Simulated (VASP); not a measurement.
# TiPd (P4mm) in VASP: single point with PBEsol

Aim: the single point of TiPd with PBEsol.

Program: VASP 6.6.1. These are calculated values, not measurements. Logs are shortened: lines on timing, memory, paths and dates and some standing lists are left out, and cuts for length are marked.

### 1 The cell of the first run

It takes space group P4mm (No. 99, tetragonal). Conventional cell: a = 3.132 Å, b = 3.132 Å, c = 2.913 Å, α = 90.00°, β = 90.00°, γ = 90.00°. Ti (site symmetry 4mm) has 8 Pd at 2.53 to 2.78 Å and 6 Ti at 2.91 to 3.13 Å within 3.3 Å. Within 3.3 Å of Pd (site symmetry 4mm) lie 8 Ti at 2.53 to 2.78 Å and 6 Pd at 2.91 to 3.13 Å.

### 2 Single point, PBEsol

Input file INCAR:

```
SYSTEM = TiPd
  PREC = Accurate
  ENCUT = 500
  EDIFF = 1E-6
  ISMEAR = 0
  SIGMA = 0.15
  LREAL = .FALSE.
  LASPH = .TRUE.
  NELM = 120
  ALGO = Normal
  ISIF = 2
  LWAVE = .FALSE.
  LCHARG = .FALSE.
  GGA = PS
  NBANDS = 18
  ISYM = 0
  GGA_COMPAT = .FALSE.
```

Input file KPOINTS:

```
regular mesh
0
G
  14 14 14
  0 0 0
```

Input file POSCAR:

```
TiPd
1.0
    2.9126423994      0.0000000000      0.0000000000
    0.0000000000      3.1318735477      0.0000000000
    0.0000000000      0.0000000000      3.1318735477
Ti Pd
1 1
Direct
    0.4469327233      0.5000000000      0.5000000000
    0.0238693040      0.0000000000      0.0000000000
```

Potentials or basis: VASP PAW PBE potentials, release 64 (Ti_sv, Pd).

Command:

```sh
cat potpaw_PBE.64/Ti_sv/POTCAR potpaw_PBE.64/Pd/POTCAR > POTCAR
mpirun -np 1 vasp_std > vasp.out
```

OUTCAR:

```text
SYSTEM = TiPd
   PREC = Accurate
   ENCUT = 500
   EDIFF = 1E-6
   ISMEAR = 0
   LREAL = .FALSE.
   LASPH = .TRUE.
   NELM = 120
   ISIF = 2
   GGA = PS
   ISYM = 0

 ion  position               nearest neighbor table
   1  0.447  0.500  0.500-   2 2.53   2 2.53   2 2.53   2 2.53   2 2.78   2 2.78   2 2.78   2 2.78

   2  0.024  0.000  0.000-   1 2.53   1 2.53   1 2.53   1 2.53   1 2.78   1 2.78   1 2.78   1 2.78

IMPORTANT INFORMATION: All symmetrisations will be switched off!
NOSYMM: (Re-)initialisation of all symmetry stuff for point group C_1.

----------------------------------------------------------------------------------------

                                     Primitive cell

  volume of cell :      28.5690

  direct lattice vectors                    reciprocal lattice vectors
     2.912642399  0.000000000  0.000000000     0.343330853  0.000000000  0.000000000
     0.000000000  3.131873548  0.000000000     0.000000000  0.319297693  0.000000000
     0.000000000  0.000000000  3.131873548     0.000000000  0.000000000  0.319297693

  length of vectors
     2.912642399  3.131873548  3.131873548     0.343330853  0.319297693  0.319297693

  position of ions in fractional coordinates (direct lattice)
     0.446932723  0.500000000  0.500000000
     0.023869304  0.000000000  0.000000000

  ion indices of the primitive-cell ions
   primitive index   ion index
                 1           1
                 2           2

----------------------------------------------------------------------------------------

 KPOINTS: regular mesh

Automatic generation of k-mesh.
 Grid dimensions read from file:
 generate k-points for:   14   14   14

 Generating k-lattice:

  Cartesian coordinates                     Fractional coordinates (reciprocal lattice)
     0.024523632  0.000000000  0.000000000     0.071428571  0.000000000  0.000000000
     0.000000000  0.022806978  0.000000000     0.000000000  0.071428571  0.000000000
     0.000000000  0.000000000  0.022806978     0.000000000  0.000000000  0.071428571

  Length of vectors
     0.024523632  0.022806978  0.022806978

  Shift w.r.t. Gamma in fractional coordinates (k-lattice)
     0.000000000  0.000000000  0.000000000

 Subroutine IBZKPT returns following result:
 ===========================================

 Found   1376 irreducible k-points:

 Following reciprocal coordinates:
            Coordinates               Weight
  0.000000  0.000000  0.000000      1.000000
  0.071429  0.000000  0.000000      2.000000
  0.142857  0.000000  0.000000      2.000000
[... 40 lines left out ...]
   EDIFF  = 0.1E-05   stopping-criterion for ELM
   LREAL  =      F    real-space projection
   EDIFFG = 0.1E-04   stopping-criterion for IOM
   NSW    =      0    number of steps for IOM
   IBRION =     -1    ionic relax: 0-MD 1-quasi-New 2-CG
   NFREE  =      0    steps in history (QN), initial steepest desc. (CG)
   ISIF   =      2    stress and relaxation
   ISYM   =      0    0-nonsym 1-usesym 2-fastsym
   POTIM  = 0.5000    time-step for ionic-motion
   TEBEG  =    0.0;   TEEND  =   0.0 temperature during run
   PSTRESS=    0.0 pullay stress
   NELECT =      22.0000    total number of electrons
   NUPDOWN=      -1.0000    fix difference up-down
   EMIN   =  10.00;   EMAX   =-10.00  energy-range for DOS
   EFERMI =   0.00;   METHOD = LEGACY
   ISMEAR =     0;   SIGMA  =   0.15  broadening in eV -4-tet -1-fermi 0-gaus
   EFERMI_NEDOS =   21; number of points for ismear=-14 and -15
   IALGO  =     38    algorithm
   IMIX   =      4    mixing-type and parameters
     AMIX     =   0.40;   BMIX     =  1.00
     AMIX_MAG =   1.60;   BMIX_MAG =  1.00
  volume/ion in A,a.u.               =      14.28        96.40
  Fermi-wavevector in a.u.,A,eV,Ry     =   1.500550  2.835629 30.635570  2.251651
  Thomas-Fermi vector in A             =   2.612036
   LORBIT       =      0    0 simple, 1 ext, 2 COOP (PROOUT), +10 PAW based schemes
   GGA     = PS    functional components
   LHFCALC =     F    Hartree Fock is set to
   AEXX    =    0.0000 exact exchange contribution
   IVDW    =     0    specifies the selected vdW correction
   LEPSILON=     F    determine dielectric tensor
   LRPA    =     F    only Hartree local field effects (RPA)
 non-spin polarized calculation
 Gauss-broadening in eV      SIGMA  =   0.15
  energy-cutoff  :      500.00
  volume of cell :       28.57
 maximum number of plane-waves:       748
 NGX is ok and might be reduce to    24
   NGX = 11   NGY = 11   NGZ = 11

 number of electron      22.0000000 magnetization

 Free energy of the ion-electron system (eV)
  ---------------------------------------------------
  ext. energy  EPLUGINS =         0.00000000
  ---------------------------------------------------
  free energy    TOTEN  =       -15.07980922 eV

  energy without entropy =      -15.04804070  energy(sigma->0) =      -15.06392496

 E-fermi :  11.2137     XC(G=0): -13.0949

 val. band max:       11.2135228401   @ k =   0.2857   0.0000   0.0000
 cond. band min:      11.2177848342   @ k =   0.5000   0.2143   0.2143
 fundamental gap:      0.0042619942
 Fermi energy:        11.2136511254

 k-point     1 :       0.0000    0.0000    0.0000
  band No.  band energies     occupation
      1     -45.8029      2.00000
      2     -22.1118      2.00000
      3     -22.1118      2.00000
      4     -21.9104      2.00000
      5       3.2775      2.00000
      6       5.0845      2.00000
[... 481 lines left out ...]
      5       4.9380      2.00000
      6       5.7310      2.00000
[... 10 lines left out ...]
     17      22.2286      0.00000
     18      22.9713      0.00000

 [... further k-points ...]

------------------------ aborting loop because EDIFF is reached ----------------------------------------

  FORCE on cell =-STRESS in cart. coord.  units (eV):
  Direction    XX          YY          ZZ          XY          YZ          ZX
  --------------------------------------------------------------------------------------
  -------------------------------------------------------------------------------------
  Total        2.0176083      3.4381276      3.4381273      0.0000003      0.0000000      0.0000001
  in kB      113.1492908    192.8132901    192.8132738      0.0000174      0.0000007      0.0000031
  external PRESSURE =     166.2586182 kB  Pullay stress =       0.0000000 kB

 VOLUME and BASIS-vectors are now :
 -----------------------------------------------------------------------------
  energy-cutoff  :      500.00
  volume of cell :       28.57
      direct lattice vectors                 reciprocal lattice vectors
     2.912642399  0.000000000  0.000000000     0.343330853  0.000000000  0.000000000
     0.000000000  3.131873548  0.000000000     0.000000000  0.319297693  0.000000000
     0.000000000  0.000000000  3.131873548     0.000000000  0.000000000  0.319297693

 POSITION                                       TOTAL-FORCE (eV/Angst)
 -----------------------------------------------------------------------------------
      1.30176      1.56594      1.56594         1.049203     -0.000000     -0.000001
      0.06952      0.00000      0.00000        -1.049203      0.000000      0.000001
 -----------------------------------------------------------------------------------
    total drift:                               -0.000011      0.000000      0.000001

  FREE ENERGIE OF THE ION-ELECTRON SYSTEM (eV)
  ---------------------------------------------------
  free  energy   TOTEN  =       -15.0798092249 eV

  energy  without entropy=      -15.0480407024  energy(sigma->0) =      -15.06392496
```

OSZICAR:

```text
N       E                     dE             d eps       ncg     rms          rms(c)
DAV:   1     0.192248566876E+03    0.19225E+03   -0.10966E+04 49560   0.139E+03
DAV:   2    -0.286360308043E+01   -0.19511E+03   -0.18929E+03 51586   0.366E+02
DAV:   3    -0.163674366822E+02   -0.13504E+02   -0.13336E+02 75132   0.889E+01
DAV:   4    -0.169575628222E+02   -0.59013E+00   -0.58674E+00 58388   0.151E+01
DAV:   5    -0.169760902729E+02   -0.18527E-01   -0.18523E-01 58736   0.253E+00    0.132E+01
DAV:   6    -0.154341619077E+02    0.15419E+01   -0.79305E+00 53940   0.288E+01    0.637E+00
DAV:   7    -0.152519174718E+02    0.18224E+00   -0.41304E+00 52920   0.175E+01    0.378E+00
DAV:   8    -0.150784352401E+02    0.17348E+00   -0.69814E-01 57842   0.796E+00    0.122E+00
DAV:   9    -0.150814091050E+02   -0.29739E-02   -0.52123E-02 55166   0.239E+00    0.501E-01
DAV:  10    -0.150797635208E+02    0.16456E-02   -0.11553E-02 56762   0.921E-01    0.117E-01
DAV:  11    -0.150798524271E+02   -0.88906E-04   -0.74179E-04 58716   0.231E-01    0.342E-02
DAV:  12    -0.150798146789E+02    0.37748E-04   -0.13850E-04 53962   0.123E-01    0.225E-02
DAV:  13    -0.150798110466E+02    0.36323E-05   -0.12306E-05 53322   0.296E-02    0.634E-03
DAV:  14    -0.150798092547E+02    0.17919E-05   -0.34124E-06 52036   0.213E-02    0.191E-03
DAV:  15    -0.150798092249E+02    0.29760E-07   -0.84483E-08 27206   0.310E-03
   1 F= -.15079809E+02 E0= -.15063925E+02  d E =-.317685E-01
```

stdout:

```text
POSCAR found type information on POSCAR TiPd
 POSCAR found :  2 types and       2 ions
 scaLAPACK will be used
 -----------------------------------------------------------------------------
|                                                                             |
|                                                                             |
|     You enforced a specific xc type in the INCAR file but a different       |
|     I HOPE YOU KNOW WHAT YOU ARE DOING!                                     |
|                                                                             |
 -----------------------------------------------------------------------------

 LDA part: xc-table for (Slater+PW92), standard interpolation
 POSCAR, INCAR and KPOINTS ok, starting setup
 FFT: planning ... GRIDC
 FFT: planning ... GRID_SOFT
 FFT: planning ... GRID
 WAVECAR not read
 entering main loop
```

Wall time 12 min (1 thread of Oxide Virtual Turin-like, shared host); peak memory 0.71 GiB.

What came out:

- Free energy: -15.0798 eV
- Pressure: 16.6 GPa
- Largest force: 1.049 eV/Å
- Band gap on the k mesh: zero (bands 11 and 12 overlap by 2.17 eV)

Forces in eV/Å, atoms in the order of the input:
```
Ti   1.049  0.000  0.000
Pd  -1.049  0.000  0.000
```

Levels at points of the mesh, in eV from the Fermi level:
```csv
k point,band 9,band 10,band 11,band 12,band 13,band 14
"(0.00, 0.00, 0.00)",-3.22,-3.22,-0.03,0.90,2.48,2.48
"(0.50, 0.00, 0.00)",-3.53,-3.32,-0.70,0.15,0.18,0.18
"(0.00, 0.50, 0.00)",-3.73,-3.04,-0.88,-0.77,0.41,1.12
"(0.00, 0.00, 0.50)",-3.73,-3.04,-0.88,-0.77,0.41,1.12
"(0.50, 0.50, 0.00)",-2.22,-0.57,0.48,0.96,1.68,2.51
"(0.50, 0.00, 0.50)",-2.22,-0.57,0.48,0.96,1.68,2.51
"(0.00, 0.50, 0.50)",-2.41,-1.37,0.17,0.17,0.41,2.37
"(0.50, 0.50, 0.50)",-2.04,-1.98,-1.98,-1.69,2.57,2.98
```

Caveat: the stress differs along the axes, from 11 to 19 GPa; the PAW data sets were made with another functional, which shifts forces and pressure a little.
